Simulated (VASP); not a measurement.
# Na3In (Fm-3m) in VASP: a series of runs

The runs below take Na3In through single point, with PBEsol.

Program: VASP 6.6.1. These are calculated values, not measurements. Logs are shortened: lines on timing, memory, paths and dates and some standing lists are left out, and cuts for length are marked.

## 1. The cell of the first run

The structure is cubic, space group Fm-3m (No. 225). Conventional cell: a = 7.845 Å, b = 7.845 Å, c = 7.845 Å, α = 90.00°, β = 90.00°, γ = 90.00°. Na (site symmetry -43m) has 10 Na at 3.40 to 3.92 Å and 4 In at 3.40 Å within 4.5 Å. Within 4.5 Å of Na (site symmetry m-3m) lie 8 Na at 3.40 Å and 6 In at 3.92 Å. Within 4.5 Å of In (site symmetry m-3m) lie 14 Na at 3.40 to 3.92 Å.

## 2. Single point, PBEsol

INCAR

```
SYSTEM = Na3In
ALGO     = Normal         ! electronic algorithm
EDIFF    = 1E-7           ! SCF threshold, eV
ENCUT    = 520            ! plane-wave cutoff, eV
GGA      = PS             ! functional
ISIF     = 2              ! what is computed and relaxed
ISMEAR   = 0              ! smearing method
LASPH    = .TRUE.         ! aspherical terms in the spheres
LCHARG   = .FALSE.        ! write CHGCAR
LREAL    = .FALSE.        ! projectors in reciprocal space
LWAVE    = .FALSE.        ! write WAVECAR
NBANDS   = 25             ! bands
NELM     = 100            ! most SCF steps
PREC     = Accurate       ! precision mode
SIGMA    = 0.15           ! smearing width, eV
```

KPOINTS

```
k-points
0
G
  5 5 5
  0 0 0
```

POSCAR

```
Na3In
1.0
    0.0000000000      3.9226130119      3.9226130119
    3.9226130119      0.0000000000      3.9226130119
    3.9226130119      3.9226130119      0.0000000000
Na In
3 1
Direct
    0.2500000000      0.2500000000      0.2500000000
    0.7500000000      0.7500000000      0.7500000000
    0.5000000000      0.5000000000      0.5000000000
    0.0000000000      0.0000000000      0.0000000000
```

Potentials or basis: VASP PAW PBE potentials, release 64 (Na_pv, In_d).

On the command line:

```sh
$ cat potpaw_PBE.64/Na_pv/POTCAR potpaw_PBE.64/In_d/POTCAR > POTCAR
$ mpirun -np 1 vasp_std > vasp.out
```

OUTCAR:

```text
SYSTEM = Na3In
   EDIFF = 1E-7
   ENCUT = 520
   GGA = PS
   ISIF = 2
   ISMEAR = 0
   LASPH = .TRUE.
   LREAL = .FALSE.
   NELM = 100
   PREC = Accurate

 ion  position               nearest neighbor table
   1  0.250  0.250  0.250-   4 3.40   4 3.40   4 3.40   4 3.40
   2  0.750  0.750  0.750-   4 3.40   4 3.40   4 3.40   4 3.40
   3  0.500  0.500  0.500-
   4  0.000  0.000  0.000-   2 3.40   2 3.40   2 3.40   1 3.40   2 3.40   1 3.40   1 3.40   1 3.40

  LATTYP: Found a face centered cubic cell.
 ALAT       =     7.8452260238

  Lattice vectors:

 A1 = (   0.0000000000,   3.9226130119,   3.9226130119)
 A2 = (   3.9226130119,   0.0000000000,   3.9226130119)
 A3 = (   3.9226130119,   3.9226130119,   0.0000000000)

Analysis of symmetry for initial positions (statically):
=====================================================================
 Subroutine PRICEL returns:
 Original cell was already a primitive cell.

 Routine SETGRP: Setting up the symmetry group for a
 face centered cubic supercell.

 Subroutine GETGRP returns: Found 48 space group operations
 (whereof 48 operations were pure point group operations)
 out of a pool of 48 trial point group operations.

The static configuration has the point symmetry O_h .

Analysis of symmetry for dynamics (positions and initial velocities):
=====================================================================
 Subroutine PRICEL returns:
 Original cell was already a primitive cell.

 Routine SETGRP: Setting up the symmetry group for a
 face centered cubic supercell.

 Subroutine GETGRP returns: Found 48 space group operations
 (whereof 48 operations were pure point group operations)
 out of a pool of 48 trial point group operations.

The dynamic configuration has the point symmetry O_h .

 Subroutine INISYM returns: Found 48 space group operations
 (whereof 48 operations are pure point group operations),
 and found     1 'primitive' translations

----------------------------------------------------------------------------------------

                                     Primitive cell

  volume of cell :     120.7137

  direct lattice vectors                    reciprocal lattice vectors
     0.000000000  3.922613012  3.922613012    -0.127466053  0.127466053  0.127466053
     3.922613012  0.000000000  3.922613012     0.127466053 -0.127466053  0.127466053
     3.922613012  3.922613012  0.000000000     0.127466053  0.127466053 -0.127466053

  length of vectors
     5.547412521  5.547412521  5.547412521     0.220777681  0.220777681  0.220777681

  position of ions in fractional coordinates (direct lattice)
     0.250000000  0.250000000  0.250000000
     0.750000000  0.750000000  0.750000000
     0.500000000  0.500000000  0.500000000
     0.000000000  0.000000000  0.000000000

  ion indices of the primitive-cell ions
   primitive index   ion index
                 1           1
                 2           2
                 3           3
                 4           4

----------------------------------------------------------------------------------------

 KPOINTS: k-points

Automatic generation of k-mesh.
 Grid dimensions read from file:
 generate k-points for:    5    5    5

 Generating k-lattice:

  Cartesian coordinates                     Fractional coordinates (reciprocal lattice)
    -0.025493211  0.025493211  0.025493211     0.200000000  0.000000000  0.000000000
     0.025493211 -0.025493211  0.025493211     0.000000000  0.200000000  0.000000000
     0.025493211  0.025493211 -0.025493211     0.000000000  0.000000000  0.200000000

  Length of vectors
     0.044155536  0.044155536  0.044155536

  Shift w.r.t. Gamma in fractional coordinates (k-lattice)
     0.000000000  0.000000000  0.000000000

 Subroutine IBZKPT returns following result:
 ===========================================

 Found     10 irreducible k-points:

 Following reciprocal coordinates:
            Coordinates               Weight
  0.000000  0.000000  0.000000      1.000000
  0.200000  0.000000  0.000000      8.000000
  0.400000  0.000000  0.000000      8.000000
  0.200000  0.200000  0.000000      6.000000
  0.400000  0.200000  0.000000     24.000000
 -0.400000  0.200000  0.000000     24.000000
 -0.200000  0.200000  0.000000     12.000000
  0.400000  0.400000  0.000000      6.000000
 -0.400000  0.400000  0.000000     12.000000
 -0.400000  0.400000  0.200000     24.000000
   k-points           NKPTS =     10   k-points in BZ     NKDIM =     10   number of bands    NBANDS=     25
   number of dos      NEDOS =    301   number of ions     NIONS =      4
   total plane-waves  NPLWV =  74088
   dimension x,y,z NGX =    42 NGY =   42 NGZ =   42
   dimension x,y,z NGXF=    84 NGYF=   84 NGZF=   84
   ions per type =               3   1
   NGX,Y,Z   is equivalent  to a cutoff of  12.59, 12.59, 12.59 a.u.
   NGXF,Y,Z  is equivalent  to a cutoff of  25.17, 25.17, 25.17 a.u.
 SYSTEM =  Na3In
   PREC   = accura    normal or accurate (medium, high low for compatibility)
   ISTART =      0    job   : 0-new  1-cont  2-samecut
   ICHARG =      2    charge: 1-file 2-atom 10-const
   ISPIN  =      1    spin polarized calculation?
   LNONCOLLINEAR =      F non collinear calculations
   LSORBIT =      F    spin-orbit coupling
   LASPH  =      T    aspherical Exc in radial PAW
   ENCUT  =  520.0 eV  38.22 Ry    6.18 a.u.  10.31 10.31 10.31*2*pi/ulx,y,z
   NELM   =    100;   NELMIN=  2; NELMDL= -5     # of ELM steps
   EDIFF  = 0.1E-06   stopping-criterion for ELM
   LREAL  =      F    real-space projection
   EDIFFG = 0.1E-05   stopping-criterion for IOM
   NSW    =      0    number of steps for IOM
   IBRION =     -1    ionic relax: 0-MD 1-quasi-New 2-CG
   NFREE  =      0    steps in history (QN), initial steepest desc. (CG)
   ISIF   =      2    stress and relaxation
   ISYM   =      2    0-nonsym 1-usesym 2-fastsym
   POTIM  = 0.5000    time-step for ionic-motion
   TEBEG  =    0.0;   TEEND  =   0.0 temperature during run
   PSTRESS=    0.0 pullay stress
   NELECT =      34.0000    total number of electrons
   NUPDOWN=      -1.0000    fix difference up-down
   EMIN   =  10.00;   EMAX   =-10.00  energy-range for DOS
   EFERMI =   0.00;   METHOD = LEGACY
   ISMEAR =     0;   SIGMA  =   0.15  broadening in eV -4-tet -1-fermi 0-gaus
   EFERMI_NEDOS =   21; number of points for ismear=-14 and -15
   IALGO  =     38    algorithm
   IMIX   =      4    mixing-type and parameters
     AMIX     =   0.40;   BMIX     =  1.00
     AMIX_MAG =   1.60;   BMIX_MAG =  1.00
  volume/ion in A,a.u.               =      30.18       203.65
  Fermi-wavevector in a.u.,A,eV,Ry     =   1.073122  2.027906 15.668338  1.151590
  Thomas-Fermi vector in A             =   2.208912
   LORBIT       =      0    0 simple, 1 ext, 2 COOP (PROOUT), +10 PAW based schemes
   GGA     = PS    functional components
   LHFCALC =     F    Hartree Fock is set to
   AEXX    =    0.0000 exact exchange contribution
   IVDW    =     0    specifies the selected vdW correction
   LEPSILON=     F    determine dielectric tensor
   LRPA    =     F    only Hartree local field effects (RPA)
 non-spin polarized calculation
 Gauss-broadening in eV      SIGMA  =   0.15
  energy-cutoff  :      520.00
  volume of cell :      120.71
 maximum number of plane-waves:      3287
 NGX is ok and might be reduce to    42
   NGX = 21   NGY = 21   NGZ = 21

 number of electron      34.0000016 magnetization

 Free energy of the ion-electron system (eV)
  ---------------------------------------------------
  ext. energy  EPLUGINS =         0.00000000
  ---------------------------------------------------
  free energy    TOTEN  =        -7.37076429 eV

  energy without entropy =       -7.33979706  energy(sigma->0) =       -7.35528067

 E-fermi :   1.8449     XC(G=0):  -7.7376

 val. band max:        1.8018731669   @ k =   0.4000   0.2000   0.0000
 cond. band min:       1.8537258132   @ k =  -0.4000   0.4000   0.0000
 fundamental gap:      0.0518526463
 Fermi energy:         1.8448978782

 k-point     1 :       0.0000    0.0000    0.0000
  band No.  band energies     occupation
      1     -22.7596      2.00000
      2     -22.7596      2.00000
      3     -22.7596      2.00000
      4     -22.3680      2.00000
      5     -22.3680      2.00000
      6     -22.3680      2.00000
[... 17 lines left out ...]
     24       7.0575      0.00000
     25       7.0728      0.00000

 k-point     2 :       0.2000    0.0000    0.0000
  band No.  band energies     occupation
      1     -22.7598      2.00000
      2     -22.7598      2.00000
      3     -22.7597      2.00000
      4     -22.3669      2.00000
      5     -22.3669      2.00000
      6     -22.3666      2.00000
[... 17 lines left out ...]
     24       6.1798      0.00000
     25       6.5914      0.00000

 k-point     3 :       0.4000    0.0000    0.0000
  band No.  band energies     occupation
      1     -22.7600      2.00000
      2     -22.7600      2.00000
      3     -22.7598      2.00000
      4     -22.3642      2.00000
      5     -22.3642      2.00000
      6     -22.3641      2.00000
[... 17 lines left out ...]
     24       7.5991      0.00000
     25       8.0632      0.00000

 k-point     4 :       0.2000    0.2000    0.0000
  band No.  band energies     occupation
      1     -22.7599      2.00000
      2     -22.7599      2.00000
      3     -22.7595      2.00000
      4     -22.3678      2.00000
      5     -22.3678      2.00000
      6     -22.3638      2.00000
[... 17 lines left out ...]
     24       7.4566      0.00000
     25       7.6562      0.00000
[... 85 lines left out ...]
 k-point     8 :       0.4000    0.4000    0.0000
  band No.  band energies     occupation
      1     -22.7605      2.00000
      2     -22.7605      2.00000
      3     -22.7592      2.00000
      4     -22.3696      2.00000
      5     -22.3676      2.00000
      6     -22.3676      2.00000
[... 17 lines left out ...]
     24       8.5654      0.00000
     25       9.8832      0.00000

 k-point     9 :      -0.4000    0.4000    0.0000
  band No.  band energies     occupation
      1     -22.7605      2.00000
      2     -22.7604      2.00000
      3     -22.7594      2.00000
      4     -22.3704      2.00000
      5     -22.3670      2.00000
      6     -22.3665      2.00000
[... 17 lines left out ...]
     24       8.1436      0.00000
     25       9.6218      0.00000

 k-point    10 :      -0.4000    0.4000    0.2000
  band No.  band energies     occupation
      1     -22.7605      2.00000
      2     -22.7601      2.00000
      3     -22.7597      2.00000
      4     -22.3692      2.00000
      5     -22.3680      2.00000
      6     -22.3639      2.00000
[... 17 lines left out ...]
     24       7.9637      0.00000
     25       9.3451      0.00000

------------------------ aborting loop because EDIFF is reached ----------------------------------------

  FORCE on cell =-STRESS in cart. coord.  units (eV):
  Direction    XX          YY          ZZ          XY          YZ          ZX
  --------------------------------------------------------------------------------------
  -------------------------------------------------------------------------------------
  Total       -0.4262038     -0.4262038     -0.4262038      0.0000000     -0.0000000      0.0000000
  in kB       -5.6568093     -5.6568093     -5.6568093      0.0000000     -0.0000000      0.0000000
  external PRESSURE =      -5.6568093 kB  Pullay stress =       0.0000000 kB

 VOLUME and BASIS-vectors are now :
 -----------------------------------------------------------------------------
  energy-cutoff  :      520.00
  volume of cell :      120.71
      direct lattice vectors                 reciprocal lattice vectors
     0.000000000  3.922613012  3.922613012    -0.127466053  0.127466053  0.127466053
     3.922613012  0.000000000  3.922613012     0.127466053 -0.127466053  0.127466053
     3.922613012  3.922613012  0.000000000     0.127466053  0.127466053 -0.127466053

 POSITION                                       TOTAL-FORCE (eV/Angst)
 -----------------------------------------------------------------------------------
      1.96131      1.96131      1.96131         0.000000      0.000000     -0.000000
      5.88392      5.88392      5.88392        -0.000000     -0.000000      0.000000
      3.92261      3.92261      3.92261         0.000000      0.000000     -0.000000
      0.00000      0.00000      0.00000         0.000000      0.000000     -0.000000
 -----------------------------------------------------------------------------------
    total drift:                               -0.000000     -0.000000      0.000000

  FREE ENERGIE OF THE ION-ELECTRON SYSTEM (eV)
  ---------------------------------------------------
  free  energy   TOTEN  =        -7.3707642855 eV

  energy  without entropy=       -7.3397970585  energy(sigma->0) =       -7.35528067
```

It took 52 s on 1 thread of AMD EPYC 7R13, shared host; peak memory 0.22 GiB.

What came out:

- Free energy: -7.3708 eV
- Pressure: -0.6 GPa
- Band gap on the k mesh: zero (bands 17 and 18 overlap by 1.60 eV)

Levels at points of the mesh, in eV from the Fermi level:
```
           k point  band 13  band 14  band 15  band 16  band 17  band 18  band 19  band 20  band 21  band 22
(0.00, 0.00, 0.00)   -14.21   -14.21    -5.75     1.20     1.20     1.20     1.22     3.42     3.42     3.42
```

Caveat: the PAW data sets were made with another functional, which shifts forces and pressure a little; spin-orbit coupling is left out, which moves the levels of the heavy elements.

## 3. Single point, PBEsol

This run uses another cell than the first one, of 30.91 Å³/atom.

INCAR

```
SYSTEM = Na3In
PREC = Accurate
ENCUT = 520
EDIFF = 1E-6
ISMEAR = 0
SIGMA = 0.15
LREAL = .FALSE.
LASPH = .TRUE.
NELM = 80
ALGO = Normal
ISIF = 2
LWAVE = .FALSE.
LCHARG = .FALSE.
GGA = PS
NBANDS = 25
```

KPOINTS

```
regular mesh
0
G
  5 5 5
  0 0 0
```

POSCAR

```
Na3In
1.0
    0.0000000000      3.9542483539      3.9542483539
    3.9542483539      0.0000000000      3.9542483539
    3.9542483539      3.9542483539      0.0000000000
Na In
3 1
Direct
    0.2500000000      0.2500000000      0.2500000000
    0.7500000000      0.7500000000      0.7500000000
    0.5000000000      0.5000000000      0.5000000000
    0.0000000000      0.0000000000      0.0000000000
```

Potentials or basis: VASP PAW PBE potentials, release 64 (Na_pv, In_d).

On the command line:

```sh
$ cat potpaw_PBE.64/Na_pv/POTCAR potpaw_PBE.64/In_d/POTCAR > POTCAR
$ mpirun -np 1 vasp_std > vasp.out
```

Run time: 49 s. Hardware: 1 thread of AMD EPYC 7R13, shared host; peak memory 0.22 GiB.

The run converged. Its results:

```yaml
Free_energy: -7.3581 eV
Pressure: -0.8 GPa
Band_gap_on_the_k_mesh: zero (bands 17 and 18 overlap by 1.58 eV)
```

Levels at points of the mesh, in eV from the Fermi level:
| k point | band 13 | band 14 | band 15 | band 16 | band 17 | band 18 | band 19 | band 20 | band 21 | band 22 |
| --- | --- | --- | --- | --- | --- | --- | --- | --- | --- | --- |
| (0.00, 0.00, 0.00) | -14.22 | -14.22 | -5.69 | 1.12 | 1.19 | 1.19 | 1.19 | 3.37 | 3.37 | 3.37 |

Caveat: the PAW data sets were made with another functional, which shifts forces and pressure a little; spin-orbit coupling is left out, which moves the levels of the heavy elements.

## 4. Single point, PBEsol

This run uses another cell than the first one, of 31.65 Å³/atom.

INCAR

```
PREC     = Accurate       # precision mode
ENCUT    = 520            # plane-wave cutoff, eV
EDIFF    = 1E-6           # SCF threshold, eV
ISMEAR   = 0              # smearing method
SIGMA    = 0.15           # smearing width, eV
LREAL    = F              # projectors in reciprocal space
LASPH    = T              # aspherical terms in the spheres
NELM     = 60             # most SCF steps
ALGO     = Normal         # electronic algorithm
ISIF     = 2              # what is computed and relaxed
LWAVE    = F              # write WAVECAR
LCHARG   = F              # write CHGCAR
GGA      = PS             # functional
NBANDS   = 25             # bands
```

KPOINTS

```
regular mesh
0
Gamma
  5 5 5
```

POSCAR

```
Na3In
1.0
    0.0000000000      3.9853854497      3.9853854497
    3.9853854497      0.0000000000      3.9853854497
    3.9853854497      3.9853854497      0.0000000000
Na In
3 1
Direct
    0.2500000000      0.2500000000      0.2500000000
    0.7500000000      0.7500000000      0.7500000000
    0.5000000000      0.5000000000      0.5000000000
    0.0000000000      0.0000000000      0.0000000000
```

On the command line:

```sh
$ cat potpaw_PBE.64/Na_pv/POTCAR potpaw_PBE.64/In_d/POTCAR > POTCAR
$ mpirun -np 1 vasp_std > vasp.out
```

It took 47 s on 1 thread of AMD EPYC 7R13, shared host; peak memory 0.22 GiB.

The run converged. Its results:

* Free energy: -7.3407 eV
* Pressure: -1.1 GPa
* Band gap on the k mesh: zero (bands 17 and 18 overlap by 1.56 eV)

Levels at points of the mesh, in eV from the Fermi level:
```tsv
k point	band 14	band 15	band 16	band 17	band 18	band 19	band 20	band 21
(0.00, 0.00, 0.00)	-14.24	-5.64	1.01	1.17	1.17	1.17	3.33	3.33
```

Caveat: the PAW data sets were made with another functional, which shifts forces and pressure a little; spin-orbit coupling is left out, which moves the levels of the heavy elements.

## 5. Single point, PBEsol

This run uses another cell than the first one, of 32.39 Å³/atom.

INCAR

```
SYSTEM = Na3In
  PREC = Accurate
  ENCUT = 520
  EDIFF = 1E-7
  ISMEAR = 0
  SIGMA = 0.15
  LREAL = .FALSE.
  LASPH = .TRUE.
  NELM = 60
  ALGO = Normal
  ISIF = 2
  LWAVE = .FALSE.
  LCHARG = .TRUE.
  GGA = PS
  LELF = .TRUE.
  LVHAR = .TRUE.
  NBANDS = 25
```

KPOINTS

```
regular mesh
0
G
  5 5 5
  0 0 0
```

POSCAR

```
Na3In
1.0
    0.0000000000      4.0160434657      4.0160434657
    4.0160434657      0.0000000000      4.0160434657
    4.0160434657      4.0160434657      0.0000000000
Na In
3 1
Direct
    0.2500000000      0.2500000000      0.2500000000
    0.7500000000      0.7500000000      0.7500000000
    0.5000000000      0.5000000000      0.5000000000
    0.0000000000      0.0000000000      0.0000000000
```

On the command line:

```sh
$ cat potpaw_PBE.64/Na_pv/POTCAR potpaw_PBE.64/In_d/POTCAR > POTCAR
$ mpirun -np 1 vasp_std > vasp.out
```

Run time: 51 s. Hardware: 1 thread of AMD EPYC 7R13, shared host; peak memory 0.22 GiB.

Results (log left out):

* Free energy: -7.3191 eV
* Pressure: -1.3 GPa
* Band gap on the k mesh: zero (bands 17 and 18 overlap by 1.53 eV)

Levels at points of the mesh, in eV from the Fermi level:
| k point | band 13 | band 14 | band 15 | band 16 | band 17 | band 18 | band 19 | band 20 | band 21 | band 22 |
| --- | --- | --- | --- | --- | --- | --- | --- | --- | --- | --- |
| (0.00, 0.00, 0.00) | -14.25 | -14.25 | -5.59 | 0.92 | 1.15 | 1.15 | 1.15 | 3.28 | 3.28 | 3.28 |

Caveat: the PAW data sets were made with another functional, which shifts forces and pressure a little; spin-orbit coupling is left out, which moves the levels of the heavy elements.

## 6. The runs side by side

| cell | gap on the mesh (eV) | pressure (GPa) |
| --- | --- | --- |
| a = 5.547 Å, angles 60.0°, 4 atoms | none | -0.6 |
| a = 5.592 Å, angles 60.0°, 4 atoms | none | -0.8 |
| a = 5.636 Å, angles 60.0°, 4 atoms | none | -1.1 |
| a = 5.680 Å, angles 60.0°, 4 atoms | none | -1.3 |

Alike in all rows: task single point; level PBEsol; potentials or basis VASP PAW PBE potentials, release 64 (Na_pv, In_d); no spin polarisation; k mesh 5 × 5 × 5; cutoff (eV) 520; smearing gaussian 0.15 eV.

Caveats: the PAW data sets were made with another functional, which shifts forces and pressure a little; spin-orbit coupling is left out, which moves the levels of the heavy elements.

Total energies depend on the potentials used, so only differences within one code and one set of settings carry meaning.
